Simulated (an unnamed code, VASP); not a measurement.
# AlPO4: VASP beside the unnamed code

One calculation is typed for both programs; each brings its own data sets and cutoff. How far apart do they land?

Program: the unnamed code. Level of theory: plane waves, with VASP 6.6.1 beside it; single point at LDA. Results are calculated unless marked as measured.

The database entry behind the starting cell is an old determination (1934), so it need not match the best structure at ambient conditions.

## (1) Starting point

Symmetry: I-4, No. 82, tetragonal system. Conventional cell: a = 4.850 Å, b = 4.850 Å, c = 6.600 Å, α = 90.00°, β = 90.00°, γ = 90.00°. P has 4 O at 1.82 Å nearest. Al has 4 O at 1.91 Å nearest. Nearest to O lie 1 P at 1.82 Å and 1 Al at 1.91 Å. Farther neighbours and most contacts between anions are not listed.

As a file:

```cif
data_structure
_symmetry_space_group_name_H-M 'I-4'
_symmetry_Int_Tables_number 82
_cell_length_a 4.8500
_cell_length_b 4.8500
_cell_length_c 6.6000
_cell_angle_alpha 90.000
_cell_angle_beta 90.000
_cell_angle_gamma 90.000
_cell_volume 155.25
loop_
_atom_site_label
_atom_site_type_symbol
_atom_site_symmetry_multiplicity
_atom_site_Wyckoff_symbol
_atom_site_fract_x
_atom_site_fract_y
_atom_site_fract_z
_atom_site_occupancy
P1 P 2 d 0.50000 0.00000 0.25000 1
Al1 Al 2 a 0.00000 0.00000 0.00000 1
O1 O 8 g 0.26200 0.75990 0.37000 1
```

## (2) the unnamed code: single point, LDA

The unnamed code runs on its default PAW (the set named soft_2) files.

With cell and atoms fixed, the geometry can't cause a difference; cores, projectors, grids and the points listed under the comparison can.

input.yaml

```yaml
crystal:
  lattice:
    - [-2.425, 2.425, 3.3]
    - [2.425, -2.425, 3.3]
    - [2.425, 2.425, -3.3]
  atoms:
    - { symbol: P, position: [0.25, 0.75, 0.5] }
    - { symbol: Al, position: [0.0, 0.0, 0.0] }
    - { symbol: O, position: [0.1299, 0.632, 0.0219] }
    - { symbol: O, position: [0.892, 0.8701, 0.5021] }
    - { symbol: O, position: [0.6101, 0.108, 0.9781] }
    - { symbol: O, position: [0.368, 0.3899, 0.4979] }
hamiltonian:
  xc: lda
  pseudopotentials: { kind: paw }
kpoints:
  mp_grid: { grid: [6, 6, 6] }
scf:
  occupations: { method: gaussian, width: 0.01 }
  n_extra_bands: 5
output:
  forces: true
  stress: true
  eigenvalues: true
```

Command:

```
> dft run input.yaml --threads 4 --pin off --max-ram 9216MiB --backend cpu --events-out ev --progress --plain --runs-dir out
```

Numbers of over 12 decimals in the logs are rounded to 6 here.

The log of the run:

```text
scf.n_extra_bands = 5 over 16 filled bands (N_el = 32.0): the run solves 21 bands
Engine: dft, aarch64-unknown-linux-gnu
Pseudopotentials: kind: paw
Pseudopotential: P, paw, valence charge 5, recommended cutoff 420 eV (normal), P.paw
Pseudopotential: Al, paw, valence charge 3, recommended cutoff 420 eV (normal), Al.paw
Pseudopotential: O, paw, valence charge 6, recommended cutoff 420 eV (normal), O.paw
Functional definition: SPW92
  exchange = slater_x
  correlation = pw_c
Crystal: 6 atoms, lattice volume = 77.624 Å³
Basis set: ecut = 420 eV, 1487 PW (Γ)
Bands: 21, of which v1, the nominal top of the filled ones, is band 16 counted from 1 (15 counted from 0)
Symmetry: 4 space group operations
Space group: I-4 (ITA 82), of the structure as read, at distance tolerance 4.3e-5 Å
k-points: 36 of 216 (time reversal used)
Non-local potential: P, projectors of the file, l = 0: 2, l = 1: 2, l = 2: 2
Non-local potential: Al, projectors of the file, l = 0: 2, l = 1: 2, l = 2: 1
Non-local potential: O, projectors of the file, l = 0: 2, l = 1: 2, l = 2: 1
PAW form: soft (Blöchl's): semilocal exchange-correlation on the pseudo side does not see the compensation charge
PAW frozen core: P, regenerated for the run's functional, and the local potential with it (the file was generated under x = pbe(κ = 0.804, μ = 0.219515), c = pbe(β = 0.066725))
PAW frozen core: Al, regenerated for the run's functional, and the local potential with it (the file was generated under x = pbe(κ = 0.804, μ = 0.219515), c = pbe(β = 0.066725))
PAW frozen core: O, regenerated for the run's functional, and the local potential with it (the file was generated under x = pbe(κ = 0.804, μ = 0.219515), c = pbe(β = 0.066725))
PAW one-centre angular grid: P, 110 points (default); XC on 64 Gauss nodes
PAW one-centre angular grid: Al, 110 points (default); XC on 64 Gauss nodes
PAW one-centre angular grid: O, 110 points (default); XC on 64 Gauss nodes
Initial density: superposition of atomic densities (neutral atoms: chi_scale 0, normalization atom), corrected by the library's trained network
Initial wavefunctions: pseudopotential atomic-orbital guess
Functional: x = slater, c = lda
SCF iter   1: F=—  HF=-3460.071665 eV  |F-HF|=—  |Δ(HF+E_count)|=         —  Δρ=1.38e-2  dr2=1.33e-1  ethr=1.77e-3  ⟨swp⟩=8.4  Hψ=4954  notcnv=0
preconditioner: auto → none  [insulator: Δε(μ)=2.243 eV  Ē_g=12.110 eV  σ=0.010 eV  W_gap=1.00  n_scr=14 (ndim 8)  ℏωp=23.8 eV  f_vac=0.026  D(μ)=0.00/eV (n_scr^D=0)  ε∞_Penn≈4.9]
SCF iter   2: F=—  HF=-3460.050952 eV  |F-HF|=—  |Δ(HF+E_count)|=   2.07e-2  Δρ=9.51e-3  dr2=5.86e-2  ethr=4.15e-4  ⟨swp⟩=3.4  Hψ=1862  notcnv=0  defer=36
SCF iter   3: F=—  HF=-3460.036135 eV  |F-HF|=—  |Δ(HF+E_count)|=   1.48e-2  Δρ=2.08e-3  dr2=1.84e-3  ethr=1.83e-4  ⟨swp⟩=2.9  Hψ=1337  notcnv=0  defer=36
SCF iter   4: F=—  HF=-3460.035648 eV  |F-HF|=—  |Δ(HF+E_count)|=   4.87e-4  Δρ=6.13e-4  dr2=1.30e-4  ethr=5.75e-6  ⟨swp⟩=3.2  Hψ=1477  notcnv=0  defer=36
SCF iter   5: F=—  HF=-3460.035611 eV  |F-HF|=—  |Δ(HF+E_count)|=   3.72e-5  Δρ=7.97e-5  dr2=1.55e-6  ethr=4.07e-7  ⟨swp⟩=2.5  Hψ=1332  notcnv=0  defer=36
SCF iter   6: F=—  HF=-3460.035612 eV  |F-HF|=—  |Δ(HF+E_count)|=   9.71e-7  Δρ=1.06e-5  dr2=3.74e-8  ethr=3.13e-10  ⟨swp⟩=11.2  Hψ=4156  notcnv=0
SCF iter   7: F=-3460.035612 eV  HF=-3460.035612 eV  |F-HF|=4.09e-10  |Δ(HF+E_count)|=   5.17e-9  Δρ=2.14e-6  dr2=1.54e-9  ethr=1.17e-10  ⟨swp⟩=2.1  Hψ=2718  notcnv=0
SCF 1 converged in 7 iterations: F = -3460.035612 eV  dr2 = 1.54e-9
  greatest PAW one-centre occupation: 0.867 electrons in one spin orbital (limit 2), on the O atom at site 5 (counted from 0), in its partial waves of l = 0
SCF converged after 7 iterations
Free energy (F): -3460.035612 eV
Harris-Foulkes:  -3460.035612 eV  (|F-HF|=4.09e-10)
Internal energy: -3460.035612 eV  (E = F + TS)
E sigma→0 (E₀):  -3460.035612 eV
Fermi energy:    3.419041 eV
--- Per-component energies (eV) ---
  E_band       = -123.807469
  E_kinetic    = 772.955929
  E_local      = -1662.204354  (includes V_loc(G=0)·N_el)
  E_nonlocal   = 237.638301
  E_hartree    = 568.824475
  E_xc         = -384.703817
  E_vxc        = -455.796599  (∫ρ·V_xc dr)
  E_paw        = -1566.684269  (= ΣΔE_a)
  E_vpaw       = -154.059565  (= ΣTr[D̂ρ^β])
  E_aug_tail   = 0.009590  (compensation charges beyond the density's cutoff)
  E_ewald      = -1426.432221
  E_core_change = 0.560754  (= ΣΔE_core)
  E_smearing   = -0.000000  (= −TS)
  E_closure    = 0.000000  (closes the sum)
  Σ components = -3460.035612   (vs F -3460.035612, Δ=0.00e0)
--- Forces (eV/Å), atoms counted from 1 ---
  atom   1  P     -0.00000000    -0.00000000     0.00000000
  atom   2  Al     0.00000000    -0.00000000     0.00000000
  atom   3  O      4.92492791     2.22880837    -1.25803847
  atom   4  O     -2.22880837     4.92492791     1.25803847
  atom   5  O     -4.92492791    -2.22880837    -1.25803847
  atom   6  O      2.22880837    -4.92492791     1.25803847
  max |Σ_I F_I| component: 2.22e-16 eV/Å
--- Stress (GPa, compression-positive) ---
      -42.734601      -0.000000      -0.000000
        0.000000     -42.734601      -0.000000
       -0.000000      -0.000000     -18.863927
  P = ⅓ Tr σ = -34.7777 GPa (-347.777 kbar)
--- Band table (eV; the first three rows and the last of 36) ---
  k-point 0: bands = [... 12 lower, 1.2222, 1.6822, 1.6822, 2.0779, 4.5807, 7.2380, 8.6258, 10.4255, ... 1 higher]
  k-point 1: bands = [... 12 lower, 1.2948, 1.4317, 1.6321, 1.9974, 5.1330, 7.2556, 8.7892, 10.1978, ... 1 higher]
  k-point 2: bands = [... 12 lower, 1.4052, 1.5944, 1.8707, 2.0270, 5.7618, 7.1432, 8.8708, 9.8289, ... 1 higher]
  k-point 35: bands = [... 12 lower, 0.6633, 1.8719, 2.1144, 2.1144, 6.3041, 7.5032, 7.8329, 7.8329, ... 1 higher]
```

The job ended after 2.4 s (4 threads of Arm Neoverse V1, shared host; peak memory 0.39 GiB).

The run ends at a pressure of -34.78 GPa, with forces up to 5.6 eV/Å.

## (3) VASP: single point, LDA

The same cell, functional (in two slightly different forms), mesh and smearing now go to VASP, with its own data sets and cutoff.

Lines of VASP's logs that name or quote its potential files are left out.

INCAR

```
SYSTEM = AlPO4
PREC = Accurate
ENCUT = 520
EDIFF = 1E-07
NELM = 100
ISMEAR = 0
SIGMA = 0.01
LREAL = .FALSE.
ALGO = Normal
GGA = CA
NBANDS = 22
LORBIT = 11
LWAVE = .FALSE.
LCHARG = .FALSE.
KPAR = 4
```

POSCAR

```
AlPO4
1.0
   -2.4250000000      2.4250000000      3.3000000000
    2.4250000000     -2.4250000000      3.3000000000
    2.4250000000      2.4250000000     -3.3000000000
P Al O
1 1 4
Direct
    0.2500000000      0.7500000000      0.5000000000
    0.0000000000      0.0000000000      0.0000000000
    0.1299000000      0.6320000000      0.0219000000
    0.8920000000      0.8701000000      0.5021000000
    0.6101000000      0.1080000000      0.9781000000
    0.3680000000      0.3899000000      0.4979000000
```

KPOINTS

```
Automatic mesh
0
Gamma
6 6 6
0 0 0
```

Potentials, in the order of the species: P, Al and O (PBE family, release 64).

Command:

```
> mpirun -np 4 vasp_std
```

The log of the run:

```text
[banner, memory and clock lines left out]
running    4 mpi-ranks, on    1 nodes
 distrk:  each k-point on    1 cores,    4 groups
 distr:  one band on    1 cores,    1 groups

 POSCAR found type information on POSCAR P AlO
 POSCAR found :  3 types and       6 ions
|                                                                             |
|               ----> ADVICE to this user running VASP <----                  |
|                                                                             |
|     You enforced a specific xc type in the INCAR file but a different       |
|     [... a line on the potential file left out ...]
|     I HOPE YOU KNOW WHAT YOU ARE DOING!                                     |
|                                                                             |

 LDA part: xc-table for (Slater(with rela. corr.)+CA(PZ))
 , standard interpolation
 POSCAR, INCAR and KPOINTS ok, starting setup
 FFT: planning ... GRIDC
 FFT: planning ... GRID_SOFT
 FFT: planning ... GRID
 WAVECAR not read
 entering main loop
       N       E                     dE             d eps       ncg     rms          rms(c)
DAV:   1     0.156658485212E+03    0.15666E+03   -0.16016E+04  1600   0.131E+03
DAV:   2    -0.374100957749E+02   -0.19407E+03   -0.18419E+03  2158   0.277E+02
DAV:   3    -0.480197670579E+02   -0.10610E+02   -0.10516E+02  1998   0.681E+01
DAV:   4    -0.481386689931E+02   -0.11890E+00   -0.11881E+00  1788   0.827E+00
DAV:   5    -0.481406173552E+02   -0.19484E-02   -0.19481E-02  1998   0.101E+00    0.136E+01
DAV:   6    -0.437353849946E+02    0.44052E+01   -0.17009E+01  1794   0.275E+01    0.655E+00
DAV:   7    -0.435631077211E+02    0.17228E+00   -0.13898E+00  1746   0.867E+00    0.296E+00
DAV:   8    -0.434891062207E+02    0.74002E-01   -0.16206E-01  1812   0.327E+00    0.686E-01
DAV:   9    -0.434827067363E+02    0.63995E-02   -0.12341E-02  1944   0.810E-01    0.162E-01
DAV:  10    -0.434827286715E+02   -0.21935E-04   -0.14851E-03  1782   0.274E-01    0.782E-02
DAV:  11    -0.434827523181E+02   -0.23647E-04   -0.93675E-05  1926   0.641E-02    0.384E-02
DAV:  12    -0.434827512003E+02    0.11178E-05   -0.29127E-05  1812   0.356E-02    0.414E-03
DAV:  13    -0.434827509626E+02    0.23771E-06   -0.21610E-06  1806   0.101E-02    0.315E-03
DAV:  14    -0.434827509460E+02    0.16511E-07   -0.15328E-07  1086   0.312E-03
   1 F= -.43482751E+02 E0= -.43482751E+02  d E =-.174590E-32
```

From OUTCAR (step 3):

```text
ion  position               nearest neighbor table
   1  0.250  0.750  0.500-   3 1.82   4 1.82   5 1.82   6 1.82   2 2.93   2 2.93   2 2.93   2 2.93

  LATTYP: Found a body centered tetragonal cell.
 ALAT       =     4.8500000000
 C/A-ratio  =     1.3608247423

 Subroutine GETGRP returns: Found  4 space group operations
 (whereof  4 operations were pure point group operations)

The static configuration has the point symmetry S_4 .

 Found     36 irreducible k-points:

   k-points           NKPTS =     36   k-points in BZ     NKDIM =     36   number of bands    NBANDS=     22

   dimension x,y,z NGX =    36 NGY =   36 NGZ =   36
   dimension x,y,z NGXF=    72 NGYF=   72 NGZF=   72

   ENCUT  =  520.0 eV  38.22 Ry    6.18 a.u.   8.85  8.85  8.85*2*pi/ulx,y,z

   NELECT =      32.0000    total number of electrons

 k-points in reciprocal lattice and weights: Automatic mesh
   0.00000000  0.00000000  0.00000000       0.005
   0.16666667  0.00000000  0.00000000       0.037
   0.33333333  0.00000000 -0.00000000       0.037
   0.50000000  0.00000000 -0.00000000       0.019
   0.16666667  0.16666667 -0.00000000       0.037
   0.33333333  0.16666667  0.00000000       0.037
  -0.16666667 -0.33333333  0.00000000       0.037
   0.50000000  0.16666667 -0.00000000       0.037
  -0.16666667  0.50000000 -0.00000000       0.037
[...]
-0.33333333 -0.33333333  0.33333333       0.009
   0.50000000  0.50000000  0.50000000       0.005

 average (electrostatic) potential at core
       1 -88.4930       2 -76.8502       3 -72.5161       4 -72.5161       5 -72.5161
       6 -72.5161

 E-fermi :   0.9089

 k-point     1 :       0.0000    0.0000    0.0000
  band No.  band energies     occupation
    ...
     12      -0.6281      2.00000
     13      -0.2085      2.00000
     14       0.2577      2.00000
     15       0.2577      2.00000
     16       0.6505      2.00000
     17       3.1188      0.00000
     18       5.7951      0.00000
     19       7.1968      0.00000
     20       8.9966      0.00000
     21       8.9966      0.00000
    ...

 k-point     2 :       0.1667    0.0000    0.0000
  band No.  band energies     occupation
    ...
     12      -0.5087      2.00000
     13      -0.1999      2.00000
     14      -0.0515      2.00000
     15       0.2489      2.00000
     16       0.5623      2.00000
     17       3.5606      0.00000
     18       5.8767      0.00000
     19       7.3525      0.00000
     20       8.7422      0.00000
     21       8.7709      0.00000
    ...

 k-point     3 :       0.3333    0.0000   -0.0000
  band No.  band energies     occupation
    ...
     12      -0.4447      2.00000
     13      -0.2488      2.00000
     14       0.0673      2.00000
     15       0.3888      2.00000
     16       0.5971      2.00000
     17       4.1989      0.00000
     18       5.9765      0.00000
     19       7.5126      0.00000
     20       8.2167      0.00000
     21       8.5880      0.00000
    ...

  Total      -20.2185500    -20.2185500     -8.9713388      0.0000000      0.0000000      0.0000000
  in kB     -417.3142077   -417.3142077   -185.1699141      0.0000000      0.0000000      0.0000000
  external PRESSURE =    -339.9327765 kB  Pullay stress =       0.0000000 kB

  energy-cutoff  :      520.00
  volume of cell :       77.62
      direct lattice vectors                 reciprocal lattice vectors
    -2.425000000  2.425000000  3.300000000     0.000000000  0.206185567  0.151515152
     2.425000000 -2.425000000  3.300000000     0.206185567  0.000000000  0.151515152
     2.425000000  2.425000000 -3.300000000     0.206185567  0.206185567  0.000000000

 POSITION                                       TOTAL-FORCE (eV/Angst)
 -----------------------------------------------------------------------------------
      2.42500      0.00000      1.65000        -0.000000     -0.000000     -0.000000
      0.00000      0.00000      0.00000        -0.000000     -0.000000     -0.000000
      1.27070     -1.16448      2.44200         4.819718      2.189502     -1.235634
      1.16448      1.27070      4.15800        -2.189502      4.819718      1.235634
      1.15430      3.58949     -0.85800        -4.819718     -2.189502     -1.235634
      1.26051      1.15430      0.85800         2.189502     -4.819718      1.235634
 -----------------------------------------------------------------------------------
    total drift:                               -0.000000     -0.000001     -0.000001

  FREE ENERGIE OF THE ION-ELECTRON SYSTEM (eV)
  ---------------------------------------------------
  free  energy   TOTEN  =       -43.4827509460 eV

  energy  without entropy=      -43.4827509460  energy(sigma->0) =      -43.48275095

 total charge
# of ion       s       p       d       tot
------------------------------------------
    1        0.944   1.122   0.000   2.066
    2        0.320   0.340   0.000   0.659
    3        1.573   3.325   0.000   4.898
    4        1.573   3.325   0.000   4.898
    5        1.573   3.325   0.000   4.898
    6        1.573   3.325   0.000   4.898
--------------------------------------------------
tot          7.554  14.761   0.000  22.315

[... 3 further parts left out ...]
```

The run ends at a pressure of -33.99 GPa, with forces up to 5.4 eV/Å.

## (4) Differences

Known differences besides the potentials themselves: the two LDA forms differ slightly; the cutoff is 420 eV in the unnamed code and 520 eV in VASP; the unnamed code makes its cores anew for this functional, VASP keeps those of its PBE data sets; VASP's log shows a relativistic correction to its local exchange, the unnamed code's none. Total energies have different zeros and are not compared.

The two programs side by side:

```
                                        quantity  unnamed   VASP  difference
                                  pressure (GPa)  -34.78  -33.99       -0.78
pressure without the unnamed code's Pulay correction (GPa)  -35.67  -33.99       -1.68
                          gap on the k mesh (eV)   2.323   2.291      +0.032
```

Forces (eV/Å; atoms numbered as in POSCAR):

```
atom         unnamed x, y, z            VASP x, y, z
  P1     0.000, 0.000, 0.000     0.000, 0.000, 0.000
 Al2     0.000, 0.000, 0.000     0.000, 0.000, 0.000
  O3    4.925, 2.229, -1.258    4.820, 2.190, -1.236
  O4    -2.229, 4.925, 1.258    -2.190, 4.820, 1.236
  O5  -4.925, -2.229, -1.258  -4.820, -2.190, -1.236
  O6    2.229, -4.925, 1.258    2.190, -4.820, 1.236
```

The forces differ by 54 meV/Å r.m.s., which is 2.1 % of the r.m.s. force of 2.56 eV/Å (both taken over all components). A gap on the mesh is an upper bound, since the band edges may lie between its points. The unnamed code's pressure holds a Pulay correction of 0.89 GPa; VASP's holds none.

## (5) What the set-up changes

Further runs change the set-up of one program: the unnamed code's method, potentials or start, or VASP's data sets, cutoff or form of LDA. The table gives the unnamed code less VASP for each quantity, since a change that brings one quantity closer may part another.

```
                              run  r.m.s. force difference (meV/Å)  pressure (GPa)  gap on the k mesh (eV)
                         as above                               54           -0.78                   0.032
The unnamed code's all-electron LAPW method                               49           -0.66                   0.037
```

The further unnamed-code run took 35 s on 4 threads of Arm Neoverse V1, shared host.

## (6) Results

| Property | Result |
| --- | --- |
| r.m.s. force difference (single point, LDA) | 2.1 % of the r.m.s. force |
| difference in pressure (single point, LDA) | -0.78 GPa |

In words: The difference in pressure is -0.78 GPa (single point, LDA), within the 1 GPa picked in this series as the mark of a large difference. For single point, LDA, no further run moves any of the tabulated differences by more than a quarter of its size. How closely two codes agree says nothing of how well the functional describes the real material.

[Lines on the potential files, build, host, timing and source positions are cut from VASP's logs without a mark.]

[Logs are printed without paths, hosts, clocks, repeated set-up lines and the standing remarks that a program may print on its own settings, such as how far it seeks lower states.]

[Hosts, paths, dates, database ids (printed as entryN), source tags and the programs' standing remarks are cut or masked in the printed files.]
